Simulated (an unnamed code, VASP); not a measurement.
# MoP: VASP beside the unnamed code

Wanted: the spread between two codes on one cell, functional and k mesh. The cell is taken from a series of VASP runs on this material, whose earlier steps may have relaxed, scaled or displaced it; both programs get it as it stands.

Program: the unnamed code. Level of theory: plane waves, with VASP 6.6.1 beside it; zone-centre phonons at PBEsol. Results are calculated unless marked as measured.

**1. Starting point**

Symmetry: P-6m2, No. 187, hexagonal system. Conventional cell: a = 3.199 Å, b = 3.199 Å, c = 3.182 Å, α = 90.00°, β = 90.00°, γ = 120.00°. Nearest to Mo lie 6 P at 2.44 Å. P has 6 Mo at 2.44 Å nearest. Farther neighbours are not listed.

Structure file:

```cif
data_structure
_symmetry_space_group_name_H-M 'P 1'
_symmetry_Int_Tables_number 1
_cell_length_a 3.1992
_cell_length_b 3.1992
_cell_length_c 3.1824
_cell_angle_alpha 90.000
_cell_angle_beta 90.000
_cell_angle_gamma 120.000
_cell_volume 28.21
loop_
_atom_site_label
_atom_site_type_symbol
_atom_site_fract_x
_atom_site_fract_y
_atom_site_fract_z
_atom_site_occupancy
Mo1 Mo 0.00000 0.00000 0.00000 1
P2 P 0.33333 0.66667 0.50000 1
```

**2. The unnamed code: zone-centre phonons, PBEsol**

The unnamed code runs on its default PAW (the set named soft_2) files.

Second derivatives magnify differences that forces hide, and they need a tight electronic threshold.

input.yaml reads:

```yaml
crystal:
  lattice:
    - [3.1992169791, 0.0, 0.0]
    - [-1.5996084895, 2.7706031761, 0.0]
    - [0.0, 0.0, 3.1824199546]
  atoms:
    - { symbol: Mo, position: [0.0, 0.0, 0.0] }
    - { symbol: P, position: [0.3333333333, 0.6666666667, 0.5] }
hamiltonian:
  xc: pbesol
  pseudopotentials: { kind: paw }
kpoints:
  mp_grid: { grid: [14, 14, 12] }
scf:
  occupations: { method: methfessel_paxton, width: 0.2 }
phonons:
  method: dfpt
  qpoints: [[0, 0, 0]]
```

Run with:

```bash
$ dft run input.yaml --threads 4 --pin off --max-ram 9216MiB --backend cpu --events-out ev --progress --plain --runs-dir out
```

Numbers of over 12 decimals in the logs are rounded to 6 here.

The program printed:

```text
zone centre: on kpoints.mp_grid the ground state, and the responses unless they are solved on pairs of k-points, stand on 399 of the mesh's 2352 k-points, reduced under 4 symmetry operations, with k and −k counted as one. Each operation leaves every solved displacement unchanged or reverses it
Engine: dft, aarch64-unknown-linux-gnu
Pseudopotentials: kind: paw
Pseudopotential: Mo, paw, valence charge 14, recommended cutoff 420 eV (normal), Mo.paw
Pseudopotential: P, paw, valence charge 5, recommended cutoff 420 eV (normal), P.paw
Functional definition: PBEsol
  exchange = pbesol_x
  correlation = pbesol_c
Crystal: 2 atoms, lattice volume = 28.208 Å³
Basis set: ecut = 420 eV, 551 PW (Γ), exchange–correlation on 48×48×48 points (8 copies of the dense FFT grid, shifted against one another)
Bands: 14, of which v1, the nominal top of the filled ones, is band 10 counted from 1 (9 counted from 0)
Symmetry: 12 space group operations
k-points: 399 of 2352 (irreducible under 4 space group operations, time reversal used)
Non-local potential: Mo, projectors of the file, l = 0: 3, l = 1: 2, l = 2: 2, l = 3: 1
Non-local potential: P, projectors of the file, l = 0: 2, l = 1: 2, l = 2: 2
PAW form: soft (Blöchl's): semilocal exchange-correlation on the pseudo side does not see the compensation charge
PAW frozen core: Mo, regenerated for the run's functional, and the local potential with it (the file was generated under x = pbe(κ = 0.804, μ = 0.219515), c = pbe(β = 0.066725))
PAW frozen core: P, regenerated for the run's functional, and the local potential with it (the file was generated under x = pbe(κ = 0.804, μ = 0.219515), c = pbe(β = 0.066725))
PAW one-centre angular grid: Mo, 590 points (default); XC on 64 Gauss nodes
PAW one-centre angular grid: P, 110 points (default); XC on 64 Gauss nodes
Initial density: superposition of atomic densities (neutral atoms: chi_scale 0, normalization atom), corrected by the library's trained network
Initial wavefunctions: pseudopotential atomic-orbital guess
Functional: x = pbesol(κ = 0.804, μ = 0.123457), c = pbesol(β = 0.046)
SCF iter   1: F=—  HF=-5639.036440 eV  |F-HF|=—  |Δ(HF+E_count)|=         —  Δρ=7.41e-3  dr2=6.36e-3  ethr=1.77e-3  ⟨swp⟩=5.0  Hψ=32009  notcnv=0
preconditioner: auto → none  [metal: Δε(μ)=0.008 eV  Ē_g=8.954 eV  σ=0.200 eV  W_gap=0.03  n_scr=8 (ndim 8)  ℏωp=23.2 eV  f_vac=0.000  D(μ)=0.72/eV (n_scr^D=2)  sad-step TF]
SCF iter   2: F=—  HF=-5639.036239 eV  |F-HF|=—  |Δ(HF+E_count)|=   2.01e-4  S|Δr|=    0.00e0  Δρ=4.29e-3  dr2=2.32e-3  ethr=3.35e-5  ⟨swp⟩=1.1  Hψ=8811  notcnv=0
SCF iter   3: F=—  HF=-5639.036270 eV  |F-HF|=—  |Δ(HF+E_count)|=   3.11e-5  S|Δr|=    0.00e0  Δρ=2.27e-4  dr2=9.30e-6  ethr=1.22e-5  ⟨swp⟩=2.3  Hψ=8117  notcnv=0
SCF iter   4: F=—  HF=-5639.036269 eV  |F-HF|=—  |Δ(HF+E_count)|=   9.81e-7  S|Δr|=    0.00e0  Δρ=4.12e-5  dr2=3.40e-7  ethr=4.89e-8  ⟨swp⟩=2.2  Hψ=9019  notcnv=0
SCF iter   5: F=—  HF=-5639.036270 eV  |F-HF|=—  |Δ(HF+E_count)|=   1.04e-6  S|Δr|=    0.00e0  Δρ=6.71e-6  dr2=9.47e-9  ethr=1.79e-9  ⟨swp⟩=2.6  Hψ=9305  notcnv=0
SCF iter   6: F=—  HF=-5639.036270 eV  |F-HF|=—  |Δ(HF+E_count)|=   1.90e-9  S|Δr|=    0.00e0  Δρ=1.35e-6  dr2=2.63e-10  ethr=4.98e-11  ⟨swp⟩=2.8  Hψ=9440  notcnv=0
SCF iter   7: F=-5639.036270 eV  HF=-5639.036270 eV  |F-HF|=0.00e0  |Δ(HF+E_count)|=  2.91e-11  S|Δr|=    0.00e0  Δρ=2.22e-7  dr2=4.55e-12  ethr=1.00e-12  ⟨swp⟩=6.7  Hψ=24595  notcnv=0
SCF 1 converged in 7 iterations: F = -5639.036270 eV  dr2 = 4.55e-12
  greatest PAW one-centre occupation: 0.999 electrons in one spin orbital (limit 2), on the Mo atom at site 0 (counted from 0), in its partial waves of l = 0
DFPT response loops at Γ: preconditioner auto → Kerker (q_TF=auto, 2.554 Å⁻¹) (partly filled bands, converged f_vac=0.000); β = 1.00, the filter's whole step (`scf.mixing.beta` (0.50) is not read by the response loops under this deck's `scf.mixing.preconditioner`; to damp them name `kerker` or `kerker_dos`, under which they read `scf.mixing.beta`, and type it under 1.00, their step now; both keys bind the ground state too); Broyden in place of MSR1
SCF converged after 7 iterations
Stability not checked: this state was not tested for a lower state beside it, because cold or Methfessel-Paxton smearing, or corrected tetrahedra, fill the levels in a way that the test cannot read (fill_not_monotonic; see scf.lower_state_search)
Free energy (F): -5639.036270 eV
Harris-Foulkes:  -5639.036270 eV  (|F-HF|=0.00e0)
Internal energy: -5639.037323 eV  (E = F + TS)
E sigma→0 (E₀):  -5639.036533 eV
Entropy (-TS):   0.001053 eV (0.526 meV/atom)
Fermi energy:    17.509816 eV
Step filling:    the computed levels leave a gap of 0.0000 eV = 0.0 smearing widths at the electron count; against every level under it full and every level over it empty, smearing changes F+E_penalty+E_count by +0.683 meV and its σ→0 estimate by +0.420 meV
--- Per-component energies (eV) ---
  E_band       = -57.777833
  E_kinetic    = 518.359933
  E_local      = -1014.085412  (includes V_loc(G=0)·N_el)
  E_nonlocal   = 178.510371
  E_hartree    = 352.873887
  E_xc         = -246.441758
  E_vxc        = -293.171110  (∫ρ·V_xc dr)
  E_paw        = -3698.273633  (= ΣΔE_a)
  E_vpaw       = -153.139453  (= ΣTr[D̂ρ^β])
  E_aug_tail   = 0.000045  (compensation charges beyond the density's cutoff)
  E_ewald      = -1730.236151
  E_core_change = 0.255395  (= ΣΔE_core)
  E_smearing   = 0.001053  (= −TS)
  E_closure    = 0.000000  (closes the sum)
  Σ components = -5639.036270   (vs F -5639.036270, Δ=0.00e0)
--- Band table (eV; the first three rows and the last of 399) ---
  k-point 0: bands = [... 6 lower, 14.1831, 14.1831, 16.7855, 17.8036, 17.8036, 21.7439, 21.7439, 23.1083]
  k-point 1: bands = [... 6 lower, 14.2368, 14.2368, 16.7296, 17.5114, 17.5114, 21.9773, 21.9773, 23.2006]
  k-point 2: bands = [... 6 lower, 14.3876, 14.3876, 16.7735, 16.8931, 16.8931, 22.2007, 22.2007, 23.4572]
  k-point 398: bands = [... 6 lower, 11.5421, 14.0587, 15.6568, 19.3018, 19.7213, 20.6882, 23.0566, 23.5408]
--- Phonons (Γ-DFPT): 4 representative perturbations + reference, on 399 of 2352 k-points (Σ response iterations 12) ---
  k mesh reduced under 4 symmetry operations, with k and −k counted as one. Each operation leaves every solved displacement unchanged or reverses it
  ASR residual: 1.068e-4 → 0.000e0 eV/Å²; symmetrization residual: 4.270e-6 eV/Å²
  ASR residual per site (eV/Å²): 1.07e-4 1.25e-5
  Γ frequencies (cm⁻¹): 0.00 0.00 0.00 409.27 410.37 410.37
  non-analytic LO–TO correction: not included (Born effective charges unavailable; polar crystals: no LO–TO splitting at Γ)
--- Phonons (arbitrary-q DFPT): 1 explicit q-point ---
  q = [0, 0, 0] (of the zone-centre solve; hermiticity 5.89e-7, symmetrization 2.90e-11): -0.00 -0.00 0.00 409.27 410.37 410.37
  sum rule: each row above includes the acoustic sum rule's correction from the zone centre's row sums; it moved no ω² by more than (0.55 cm⁻¹)²
```

The job ended after 19 s (4 threads of Arm Neoverse V1, shared host; peak memory 0.72 GiB; 70 s of CPU time).

The column dr2 measures how far the density is from self-consistency, as an energy; F and HF (Harris–Foulkes) agree once it is small.

(Part 1 of 2 ends here.)

[Lines on the potential files, build, host, timing and source positions are cut from VASP's logs without a mark.]

[Logs are printed without paths, hosts, clocks, repeated set-up lines and the standing remarks that a program may print on its own settings, such as how far it seeks lower states.]

[Hosts, paths, dates, database ids (printed as entryN), source tags and the programs' standing remarks are cut or masked in the printed files.]
